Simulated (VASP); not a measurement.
# HfRu (Pm-3m) in VASP: notebook, part 3 of 3

VASP 6.6.1. Earlier steps stand in the parts before.

## (6) Single point, r2SCAN (volume scaled by 0.97)

The input, POSCAR:

```
HfRu
1.0
    3.1981320940      0.0000000000      0.0000000000
    0.0000000000      3.1981320940      0.0000000000
    0.0000000000      0.0000000000      3.1981320940
Hf Ru
1 1
Direct
    0.0000000000      0.0000000000      0.0000000000
    0.5000000000      0.5000000000      0.5000000000
```

The input, INCAR.step1:

```
SYSTEM = HfRu
  ALGO = Normal
  EDIFF = 1E-4
  ENCUT = 520
  GGA = PE
  ISMEAR = 0
  LASPH = .True.
  LCHARG = .False.
  LREAL = .False.
  LWAVE = .True.
  NBANDS = 19
  NELM = 100
  PREC = Accurate
  SIGMA = 0.1
```

The input, INCAR.step2:

```
SYSTEM = HfRu
  ALGO = Normal
  EDIFF = 1E-6
  ENCUT = 520
  ISIF = 2
  ISMEAR = 0
  ISTART = 1
  LASPH = .True.
  LCHARG = .False.
  LMIXTAU = .True.
  LREAL = .False.
  LWAVE = .False.
  METAGGA = R2SCAN
  NBANDS = 19
  NELM = 100
  PREC = Accurate
  SIGMA = 0.1
```

The input, KPOINTS:

```
k-points
0
Gamma
  14 14 14
  0 0 0
```

Potentials or basis: VASP PAW PBE potentials, release 64 (Hf_pv, Ru_pv).

Run with:

```sh
> cat potpaw_PBE.64/Hf_pv/POTCAR potpaw_PBE.64/Ru_pv/POTCAR > POTCAR
> cp INCAR.step1 INCAR
> mpirun -np 1 vasp_std > vasp.out
> cp INCAR.step2 INCAR
> mpirun -np 1 vasp_std > vasp.out
```

OUTCAR:

```text
SYSTEM = HfRu
   EDIFF = 1E-6
   ENCUT = 520
   ISIF = 2
   ISMEAR = 0
   ISTART = 1
   LASPH = .True.
   LREAL = .False.
   METAGGA = R2SCAN
   NELM = 100
   PREC = Accurate

 ion  position               nearest neighbor table
   1  0.000  0.000  0.000-   2 2.77   2 2.77   2 2.77   2 2.77   2 2.77   2 2.77   2 2.77   2 2.77

   2  0.500  0.500  0.500-   1 2.77   1 2.77   1 2.77   1 2.77   1 2.77   1 2.77   1 2.77   1 2.77

  LATTYP: Found a simple cubic cell.
 ALAT       =     3.1981320940

  Lattice vectors:

 A1 = (   3.1981320940,   0.0000000000,   0.0000000000)
 A2 = (   0.0000000000,   3.1981320940,   0.0000000000)
 A3 = (   0.0000000000,   0.0000000000,   3.1981320940)

Analysis of symmetry for initial positions (statically):
=====================================================================
 Subroutine PRICEL returns:
 Original cell was already a primitive cell.

 Routine SETGRP: Setting up the symmetry group for a
 simple cubic supercell.

 Subroutine GETGRP returns: Found 48 space group operations
 (whereof 48 operations were pure point group operations)
 out of a pool of 48 trial point group operations.

The static configuration has the point symmetry O_h .

Analysis of symmetry for dynamics (positions and initial velocities):
=====================================================================
 Subroutine PRICEL returns:
 Original cell was already a primitive cell.

 Routine SETGRP: Setting up the symmetry group for a
 simple cubic supercell.

 Subroutine GETGRP returns: Found 48 space group operations
 (whereof 48 operations were pure point group operations)
 out of a pool of 48 trial point group operations.

The dynamic configuration has the point symmetry O_h .

 Subroutine INISYM returns: Found 48 space group operations
 (whereof 48 operations are pure point group operations),
 and found     1 'primitive' translations

----------------------------------------------------------------------------------------

                                     Primitive cell

  volume of cell :      32.7107

  direct lattice vectors                    reciprocal lattice vectors
     3.198132094  0.000000000  0.000000000     0.312682519  0.000000000  0.000000000
     0.000000000  3.198132094  0.000000000     0.000000000  0.312682519  0.000000000
     0.000000000  0.000000000  3.198132094     0.000000000  0.000000000  0.312682519

  length of vectors
     3.198132094  3.198132094  3.198132094     0.312682519  0.312682519  0.312682519

  position of ions in fractional coordinates (direct lattice)
     0.000000000  0.000000000  0.000000000
     0.500000000  0.500000000  0.500000000

  ion indices of the primitive-cell ions
   primitive index   ion index
                 1           1
                 2           2

----------------------------------------------------------------------------------------

 KPOINTS: k-points

Automatic generation of k-mesh.
 Grid dimensions read from file:
 generate k-points for:   14   14   14

 Generating k-lattice:

  Cartesian coordinates                     Fractional coordinates (reciprocal lattice)
     0.022334466  0.000000000  0.000000000     0.071428571  0.000000000  0.000000000
     0.000000000  0.022334466  0.000000000     0.000000000  0.071428571  0.000000000
     0.000000000  0.000000000  0.022334466     0.000000000  0.000000000  0.071428571

  Length of vectors
     0.022334466  0.022334466  0.022334466

  Shift w.r.t. Gamma in fractional coordinates (k-lattice)
     0.000000000  0.000000000  0.000000000

 Subroutine IBZKPT returns following result:
 ===========================================

 Found    120 irreducible k-points:

 Following reciprocal coordinates:
            Coordinates               Weight
  0.000000  0.000000  0.000000      1.000000
  0.071429  0.000000  0.000000      6.000000
  0.142857  0.000000  0.000000      6.000000
  0.214286  0.000000  0.000000      6.000000
  0.285714  0.000000  0.000000      6.000000
  0.357143  0.000000  0.000000      6.000000
[... 16 lines left out ...]
  0.285714  0.214286  0.000000     24.000000
  0.357143  0.214286  0.000000     24.000000
 [... further k-points ...]
   k-points           NKPTS =    120   k-points in BZ     NKDIM =    120   number of bands    NBANDS=     19
   number of dos      NEDOS =    301   number of ions     NIONS =      2
   total plane-waves  NPLWV =  13824
   dimension x,y,z NGX =    24 NGY =   24 NGZ =   24
   dimension x,y,z NGXF=    48 NGYF=   48 NGZF=   48
   ions per type =               1   1
   NGX,Y,Z   is equivalent  to a cutoff of  12.48, 12.48, 12.48 a.u.
   NGXF,Y,Z  is equivalent  to a cutoff of  24.95, 24.95, 24.95 a.u.
 SYSTEM =  HfRu
   PREC   = accura    normal or accurate (medium, high low for compatibility)
   ISTART =      1    job   : 0-new  1-cont  2-samecut
   ICHARG =      0    charge: 1-file 2-atom 10-const
   ISPIN  =      1    spin polarized calculation?
   LNONCOLLINEAR =      F non collinear calculations
   LSORBIT =      F    spin-orbit coupling
   LASPH  =      T    aspherical Exc in radial PAW
   ENCUT  =  520.0 eV  38.22 Ry    6.18 a.u.   5.95  5.95  5.95*2*pi/ulx,y,z
   NELM   =    100;   NELMIN=  2; NELMDL=  0     # of ELM steps
   EDIFF  = 0.1E-05   stopping-criterion for ELM
   LREAL  =      F    real-space projection
   EDIFFG = 0.1E-04   stopping-criterion for IOM
   NSW    =      0    number of steps for IOM
   IBRION =     -1    ionic relax: 0-MD 1-quasi-New 2-CG
   NFREE  =      0    steps in history (QN), initial steepest desc. (CG)
   ISIF   =      2    stress and relaxation
   ISYM   =      2    0-nonsym 1-usesym 2-fastsym
   POTIM  = 0.5000    time-step for ionic-motion
   TEBEG  =    0.0;   TEEND  =   0.0 temperature during run
   PSTRESS=    0.0 pullay stress
   NELECT =      24.0000    total number of electrons
   NUPDOWN=      -1.0000    fix difference up-down
   EMIN   =  10.00;   EMAX   =-10.00  energy-range for DOS
   EFERMI =   0.00;   METHOD = LEGACY
   ISMEAR =     0;   SIGMA  =   0.10  broadening in eV -4-tet -1-fermi 0-gaus
   EFERMI_NEDOS =   21; number of points for ismear=-14 and -15
   IALGO  =     38    algorithm
   IMIX   =      4    mixing-type and parameters
     AMIX     =   0.40;   BMIX     =  1.00
     AMIX_MAG =   1.60;   BMIX_MAG =  1.00
  volume/ion in A,a.u.               =      16.36       110.37
  Fermi-wavevector in a.u.,A,eV,Ry     =   1.476552  2.790279 29.663515  2.180207
  Thomas-Fermi vector in A             =   2.591065
   LORBIT       =      0    0 simple, 1 ext, 2 COOP (PROOUT), +10 PAW based schemes
   METAGGA = R2SCAN    functional components
   LHFCALC =     F    Hartree Fock is set to
   AEXX    =    0.0000 exact exchange contribution
   IVDW    =     0    specifies the selected vdW correction
   LEPSILON=     F    determine dielectric tensor
   LRPA    =     F    only Hartree local field effects (RPA)
 non-spin polarized calculation
 Gauss-broadening in eV      SIGMA  =   0.10
  energy-cutoff  :      520.00
  volume of cell :       32.71
 maximum number of plane-waves:       912
 NGX is ok and might be reduce to    24
   NGX = 11   NGY = 11   NGZ = 11

 number of electron      23.9999999 magnetization

 Free energy of the ion-electron system (eV)
  ---------------------------------------------------
  ext. energy  EPLUGINS =         0.00000000
  ---------------------------------------------------
  free energy    TOTEN  =       -72.36855382 eV

  energy without entropy =      -72.36658498  energy(sigma->0) =      -72.36756940

 E-fermi :   8.9338     XC(G=0): -13.9883

 val. band max:        8.8402751561   @ k =   0.5000   0.3571   0.0714
 cond. band min:       8.9345851558   @ k =   0.4286   0.4286   0.0000
 fundamental gap:      0.0943099997
 Fermi energy:         8.9338206400

 k-point     1 :       0.0000    0.0000    0.0000
  band No.  band energies     occupation
      1     -35.1989      2.00000
      2     -35.1989      2.00000
      3     -35.1989      2.00000
      4     -22.7241      2.00000
      5     -22.7241      2.00000
      6     -22.7241      2.00000
[... 11 lines left out ...]
     18      17.8888      0.00000
     19      17.8888      0.00000
[... 485 lines left out ...]
 k-point    24 :       0.3571    0.2143    0.0000
  band No.  band energies     occupation
      1     -35.2825      2.00000
      2     -35.2325      2.00000
      3     -35.1816      2.00000
      4     -23.0665      2.00000
      5     -22.8656      2.00000
      6     -22.7017      2.00000
[... 11 lines left out ...]
     18      16.0636      0.00000
     19      18.0827      0.00000

 [... further k-points ...]

------------------------ aborting loop because EDIFF is reached ----------------------------------------

  FORCE on cell =-STRESS in cart. coord.  units (eV):
  Direction    XX          YY          ZZ          XY          YZ          ZX
  --------------------------------------------------------------------------------------
  -------------------------------------------------------------------------------------
  Total        1.1672335      1.1672335      1.1672335      0.0000000      0.0000000      0.0000000
  in kB       57.1714393     57.1714393     57.1714393      0.0000000      0.0000000      0.0000000
  external PRESSURE =      57.1714393 kB  Pullay stress =       0.0000000 kB

 VOLUME and BASIS-vectors are now :
 -----------------------------------------------------------------------------
  energy-cutoff  :      520.00
  volume of cell :       32.71
      direct lattice vectors                 reciprocal lattice vectors
     3.198132094  0.000000000  0.000000000     0.312682519  0.000000000  0.000000000
     0.000000000  3.198132094  0.000000000     0.000000000  0.312682519  0.000000000
     0.000000000  0.000000000  3.198132094     0.000000000  0.000000000  0.312682519

 POSITION                                       TOTAL-FORCE (eV/Angst)
 -----------------------------------------------------------------------------------
      0.00000      0.00000      0.00000         0.000000      0.000000      0.000000
      1.59907      1.59907      1.59907         0.000000      0.000000      0.000000
 -----------------------------------------------------------------------------------
    total drift:                                0.000000     -0.000000     -0.000000

  FREE ENERGIE OF THE ION-ELECTRON SYSTEM (eV)
  ---------------------------------------------------
  free  energy   TOTEN  =       -72.3685538208 eV

  energy  without entropy=      -72.3665849787  energy(sigma->0) =      -72.36756940
```

Wall time 78 s (1 thread of Intel Xeon 6975P-C (Granite Rapids), shared host); peak memory 0.2 GiB.

What came out:

* Free energy: -72.3686 eV
* Pressure: 5.7 GPa
* Band gap on the k mesh: zero (band 12 reaches 9.81 eV, above the bottom of band 13 at 7.93 eV)

Caveat: the PAW data sets were made with another functional, which shifts forces and pressure a little; spin-orbit coupling is left out, which moves the levels of the heavy elements.

## (7) Overview

| cell | k mesh | gap on the mesh (eV) | pressure (GPa) |
| --- | --- | --- | --- |
| a = 3.231 Å, 2 atoms | 14 × 14 × 14 | none | -1.0 |
| a = 3.233 Å, 2 atoms | 6 × 6 × 6 | none | -0.8 |
| a = 3.165 Å, 2 atoms | 14 × 14 × 14 | none | 13.6 |
| a = 3.198 Å, 2 atoms | 14 × 14 × 14 | none | 5.7 |

Alike in all rows: task single point; level r2SCAN; potentials or basis VASP PAW PBE potentials, release 64 (Hf_pv, Ru_pv); no spin polarisation; cutoff (eV) 520; smearing gaussian 0.1 eV.

Caveats: the PAW data sets were made with another functional, which shifts forces and pressure a little; spin-orbit coupling is left out, which moves the levels of the heavy elements.

Total energies depend on the potentials used, so only differences within one code and one set of settings carry meaning.
